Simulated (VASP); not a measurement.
# ScZn (Pm-3m) in VASP: relaxation of cell and atoms with PBEsol

Aim: the relaxation of cell and atoms of ScZn with PBEsol.

Program: VASP 6.6.1. These are calculated values, not measurements. Logs are shortened: lines on timing, memory, paths and dates and some standing lists are left out, and cuts for length are marked.

## 1. The cell of the first run

Symmetry: Pm-3m, No. 221, cubic system. Conventional cell: a = 3.350 Å, b = 3.350 Å, c = 3.350 Å, α = 90.00°, β = 90.00°, γ = 90.00°. Within 3.8 Å of Sc (site symmetry m-3m) lie 8 Zn at 2.90 Å and 6 Sc at 3.35 Å. Zn (site symmetry m-3m) has 8 Sc at 2.90 Å and 6 Zn at 3.35 Å within 3.8 Å.

## 2. Relaxation of cell and atoms, PBEsol

Contents of INCAR:

```
SYSTEM = ScZn
PREC = Accurate
ENCUT = 600
EDIFF = 1E-6
ISMEAR = -1
SIGMA = 0.05
LREAL = .FALSE.
LASPH = .TRUE.
NELM = 80
ALGO = Normal
ISIF = 3
LWAVE = .FALSE.
LCHARG = .FALSE.
GGA = PS
IBRION = 2
NSW = 80
EDIFFG = -0.03
```

Contents of KPOINTS:

```
regular mesh
0
G
  13 13 13
  0 0 0
```

Contents of POSCAR:

```
ScZn
1.0
    3.3500000000      0.0000000000      0.0000000000
    0.0000000000      3.3500000000      0.0000000000
    0.0000000000      0.0000000000      3.3500000000
Sc Zn
1 1
Direct
    0.0000000000      0.0000000000      0.0000000000
    0.5000000000      0.5000000000      0.5000000000
```

Potentials or basis: VASP PAW PBE potentials, release 64 (Sc_sv, Zn).

Started as:

```
cat potpaw_PBE.64/Sc_sv/POTCAR potpaw_PBE.64/Zn/POTCAR > POTCAR
mpirun -np 1 vasp_std > vasp.out
```

OUTCAR:

```text
SYSTEM = ScZn
   PREC = Accurate
   ENCUT = 600
   EDIFF = 1E-6
   ISMEAR = -1
   LREAL = .FALSE.
   LASPH = .TRUE.
   NELM = 80
   ISIF = 3
   GGA = PS
   IBRION = 2
   NSW = 80
   EDIFFG = -0.03

 ion  position               nearest neighbor table
   1  0.000  0.000  0.000-   2 2.90   2 2.90   2 2.90   2 2.90   2 2.90   2 2.90   2 2.90   2 2.90

   2  0.500  0.500  0.500-   1 2.90   1 2.90   1 2.90   1 2.90   1 2.90   1 2.90   1 2.90   1 2.90

  LATTYP: Found a simple cubic cell.
 ALAT       =     3.3500000000

  Lattice vectors:

 A1 = (   3.3500000000,   0.0000000000,   0.0000000000)
 A2 = (   0.0000000000,   3.3500000000,   0.0000000000)
 A3 = (   0.0000000000,   0.0000000000,   3.3500000000)

Analysis of symmetry for initial positions (statically):
=====================================================================
 Subroutine PRICEL returns:
 Original cell was already a primitive cell.

 Routine SETGRP: Setting up the symmetry group for a
 simple cubic supercell.

 Subroutine GETGRP returns: Found 48 space group operations
 (whereof 48 operations were pure point group operations)
 out of a pool of 48 trial point group operations.

The static configuration has the point symmetry O_h .

Analysis of symmetry for dynamics (positions and initial velocities):
=====================================================================
 Subroutine PRICEL returns:
 Original cell was already a primitive cell.

 Routine SETGRP: Setting up the symmetry group for a
 simple cubic supercell.

 Subroutine GETGRP returns: Found 48 space group operations
 (whereof 48 operations were pure point group operations)
 out of a pool of 48 trial point group operations.

The dynamic configuration has the point symmetry O_h .

 Subroutine INISYM returns: Found 48 space group operations
 (whereof 48 operations are pure point group operations),
 and found     1 'primitive' translations

----------------------------------------------------------------------------------------

                                     Primitive cell

  volume of cell :      37.5954

  direct lattice vectors                    reciprocal lattice vectors
     3.350000000  0.000000000  0.000000000     0.298507463  0.000000000  0.000000000
     0.000000000  3.350000000  0.000000000     0.000000000  0.298507463  0.000000000
     0.000000000  0.000000000  3.350000000     0.000000000  0.000000000  0.298507463

  length of vectors
     3.350000000  3.350000000  3.350000000     0.298507463  0.298507463  0.298507463

  position of ions in fractional coordinates (direct lattice)
     0.000000000  0.000000000  0.000000000
     0.500000000  0.500000000  0.500000000

  ion indices of the primitive-cell ions
   primitive index   ion index
                 1           1
                 2           2

----------------------------------------------------------------------------------------

 KPOINTS: regular mesh

Automatic generation of k-mesh.
 Grid dimensions read from file:
 generate k-points for:   13   13   13

 Generating k-lattice:

  Cartesian coordinates                     Fractional coordinates (reciprocal lattice)
     0.022962113  0.000000000  0.000000000     0.076923077  0.000000000  0.000000000
     0.000000000  0.022962113  0.000000000     0.000000000  0.076923077  0.000000000
     0.000000000  0.000000000  0.022962113     0.000000000  0.000000000  0.076923077

  Length of vectors
     0.022962113  0.022962113  0.022962113

  Shift w.r.t. Gamma in fractional coordinates (k-lattice)
     0.000000000  0.000000000  0.000000000

 Subroutine IBZKPT returns following result:
 ===========================================

 Found     84 irreducible k-points:

 Following reciprocal coordinates:
            Coordinates               Weight
  0.000000  0.000000  0.000000      1.000000
  0.076923  0.000000  0.000000      6.000000
  0.153846  0.000000  0.000000      6.000000
  0.230769  0.000000  0.000000      6.000000
  0.307692  0.000000  0.000000      6.000000
  0.384615  0.000000  0.000000      6.000000
[... 16 lines left out ...]
  0.307692  0.307692  0.000000     12.000000
  0.384615  0.307692  0.000000     24.000000
 [... further k-points ...]
   k-points           NKPTS =     84   k-points in BZ     NKDIM =     84   number of bands    NBANDS=     15
   number of dos      NEDOS =    301   number of ions     NIONS =      2
   total plane-waves  NPLWV =  21952
   dimension x,y,z NGX =    28 NGY =   28 NGZ =   28
   dimension x,y,z NGXF=    56 NGYF=   56 NGZF=   56
   ions per type =               1   1
   NGX,Y,Z   is equivalent  to a cutoff of  13.90, 13.90, 13.90 a.u.
   NGXF,Y,Z  is equivalent  to a cutoff of  27.79, 27.79, 27.79 a.u.
 SYSTEM =  ScZn
   PREC   = accura    normal or accurate (medium, high low for compatibility)
   ISTART =      0    job   : 0-new  1-cont  2-samecut
   ICHARG =      2    charge: 1-file 2-atom 10-const
   ISPIN  =      1    spin polarized calculation?
   LNONCOLLINEAR =      F non collinear calculations
   LSORBIT =      F    spin-orbit coupling
   LASPH  =      T    aspherical Exc in radial PAW
   ENCUT  =  600.0 eV  44.10 Ry    6.64 a.u.   6.69  6.69  6.69*2*pi/ulx,y,z
   NELM   =     80;   NELMIN=  2; NELMDL= -5     # of ELM steps
   EDIFF  = 0.1E-05   stopping-criterion for ELM
   LREAL  =      F    real-space projection
   EDIFFG = -.3E-01   stopping-criterion for IOM
   NSW    =     80    number of steps for IOM
   IBRION =      2    ionic relax: 0-MD 1-quasi-New 2-CG
   NFREE  =      1    steps in history (QN), initial steepest desc. (CG)
   ISIF   =      3    stress and relaxation
   ISYM   =      2    0-nonsym 1-usesym 2-fastsym
   POTIM  = 0.5000    time-step for ionic-motion
   TEBEG  =    0.0;   TEEND  =   0.0 temperature during run
   PSTRESS=    0.0 pullay stress
   NELECT =      23.0000    total number of electrons
   NUPDOWN=      -1.0000    fix difference up-down
   EMIN   =  10.00;   EMAX   =-10.00  energy-range for DOS
   EFERMI =   0.00;   METHOD = LEGACY
   ISMEAR =    -1;   SIGMA  =   0.05  broadening in eV -4-tet -1-fermi 0-gaus
   EFERMI_NEDOS =   21; number of points for ismear=-14 and -15
   IALGO  =     38    algorithm
   IMIX   =      4    mixing-type and parameters
     AMIX     =   0.40;   BMIX     =  1.00
     AMIX_MAG =   1.60;   BMIX_MAG =  1.00
  volume/ion in A,a.u.               =      18.80       126.85
  Fermi-wavevector in a.u.,A,eV,Ry     =   1.389758  2.626263 26.278678  1.931428
  Thomas-Fermi vector in A             =   2.513758
   LORBIT       =      0    0 simple, 1 ext, 2 COOP (PROOUT), +10 PAW based schemes
   GGA     = PS    functional components
   LHFCALC =     F    Hartree Fock is set to
   AEXX    =    0.0000 exact exchange contribution
   IVDW    =     0    specifies the selected vdW correction
   LEPSILON=     F    determine dielectric tensor
   LRPA    =     F    only Hartree local field effects (RPA)
 conjugate gradient relaxation of ions
 non-spin polarized calculation
  energy-cutoff  :      600.00
  volume of cell :       37.60
 maximum number of plane-waves:      1273
 NGX is ok and might be reduce to    28
   NGX = 13   NGY = 13   NGZ = 13

--------------------------------------- Ionic step        1  -------------------------------------------

 number of electron      22.9999990 magnetization

 Free energy of the ion-electron system (eV)
  ---------------------------------------------------
  ext. energy  EPLUGINS =         0.00000000
  ---------------------------------------------------
  free energy    TOTEN  =        -8.95419438 eV

  energy without entropy =       -8.93779949  energy(sigma->0) =       -8.94599694

 E-fermi :   3.5220     XC(G=0): -10.9304

 val. band max:        3.5218521783   @ k =   0.3077   0.2308   0.0000
 cond. band min:       3.5238648697   @ k =   0.3077   0.2308   0.1538
 fundamental gap:      0.0020126914
 Fermi energy:         3.5219699215

 k-point     1 :       0.0000    0.0000    0.0000
  band No.  band energies     occupation
      1     -45.9360      2.00000
      2     -24.5723      2.00000
      3     -24.5723      2.00000
      4     -24.5723      2.00000
      5      -4.0931      2.00000
      6      -3.6070      2.00000
      7      -3.6070      2.00000
      8      -3.3160      2.00000
      9      -3.3160      2.00000
     10      -3.3160      2.00000
     11       3.6098      0.29443
     12       3.6098      0.29443
     13       6.4339      0.00000
     14       6.4339      0.00000
     15       6.4339      0.00000
[... 472 lines left out ...]
 POSITION                                       TOTAL-FORCE (eV/Angst)
 -----------------------------------------------------------------------------------
      0.00000      0.00000      0.00000         0.000000      0.000000      0.000000
      1.64457      1.64457      1.64457        -0.000000     -0.000000      0.000000
 -----------------------------------------------------------------------------------
    total drift:                                0.000000      0.000000      0.000000

  FREE ENERGIE OF THE ION-ELECTRON SYSTEM (eV)
  ---------------------------------------------------
  free  energy   TOTEN  =        -8.9680463074 eV

  energy  without entropy=       -8.9517418580  energy(sigma->0) =       -8.95989408

--------------------------------------- Ionic step        3  -------------------------------------------

 number of electron      23.0000011 magnetization

 Free energy of the ion-electron system (eV)
  ---------------------------------------------------
  ext. energy  EPLUGINS =         0.00000000
  ---------------------------------------------------
  free energy    TOTEN  =        -8.96981131 eV

  energy without entropy =       -8.95351456  energy(sigma->0) =       -8.96166294

 E-fermi :   3.7732     XC(G=0): -11.1253

 val. band max:        3.7726378991   @ k =   0.4615   0.3077   0.0769
 cond. band min:       3.7740485114   @ k =   0.3077   0.2308   0.1538
 fundamental gap:      0.0014106124
 Fermi energy:         3.7731895433

 k-point     1 :       0.0000    0.0000    0.0000
  band No.  band energies     occupation
      1     -45.5657      2.00000
      2     -24.1996      2.00000
      3     -24.1996      2.00000
      4     -24.1996      2.00000
      5      -4.0105      2.00000
      6      -3.4425      2.00000
      7      -3.4425      2.00000
      8      -3.1192      2.00000
      9      -3.1192      2.00000
     10      -3.1192      2.00000
     11       3.8555      0.32312
     12       3.8555      0.32312
     13       6.8341      0.00000
     14       6.8341      0.00000
     15       6.8341      0.00000
[... 436 lines left out ...]
 POSITION                                       TOTAL-FORCE (eV/Angst)
 -----------------------------------------------------------------------------------
      0.00000      0.00000      0.00000         0.000000      0.000000      0.000000
      1.65220      1.65220      1.65220        -0.000000     -0.000000      0.000000
 -----------------------------------------------------------------------------------
    total drift:                                0.000000      0.000000      0.000000

  FREE ENERGIE OF THE ION-ELECTRON SYSTEM (eV)
  ---------------------------------------------------
  free  energy   TOTEN  =        -8.9698113129 eV

  energy  without entropy=       -8.9535145602  energy(sigma->0) =       -8.96166294

 reached required accuracy - stopping structural energy minimisation
```

It took 84 s on 1 thread of Oxide Virtual Turin-like, shared host; peak memory 0.17 GiB.

Results:

```
Free energy                           : -8.9698 eV
Relaxed volume                        : 18.04 Å³/atom
Relaxed cell                          : a = 3.304 Å, b = 3.304 Å, c = 3.304 Å, α = 90.00°, β = 90.00°, γ = 90.00°
Space group after relaxing (to 0.1 Å) : Pm-3m (No. 221)
Energy gained by relaxing             : 7.8 meV/atom
Ionic steps                           : 3
Pressure after relaxing               : -0.1 GPa
Band gap on the k mesh                : zero (an odd number of electrons rules out a gap without spin polarisation)
```

The path:
```tsv
step	energy change (eV)	largest force (eV/Å)	pressure (GPa)	volume (Å³)
1	0.0000	0.0000	-3.21	37.60
2	-0.0139	0.0000	1.23	35.58
3	-0.0156	0.0000	-0.12	36.08
```

Final structure:
```cif
data_structure
_symmetry_space_group_name_H-M 'P 1'
_symmetry_Int_Tables_number 1
_cell_length_a 3.3044
_cell_length_b 3.3044
_cell_length_c 3.3044
_cell_angle_alpha 90.000
_cell_angle_beta 90.000
_cell_angle_gamma 90.000
_cell_volume 36.08
loop_
_atom_site_label
_atom_site_type_symbol
_atom_site_fract_x
_atom_site_fract_y
_atom_site_fract_z
_atom_site_occupancy
Sc1 Sc 0.00000 0.00000 0.00000 1
Zn1 Zn 0.50000 0.50000 0.50000 1
```

Caveat: the PAW data sets were made with another functional, which shifts forces and pressure a little.
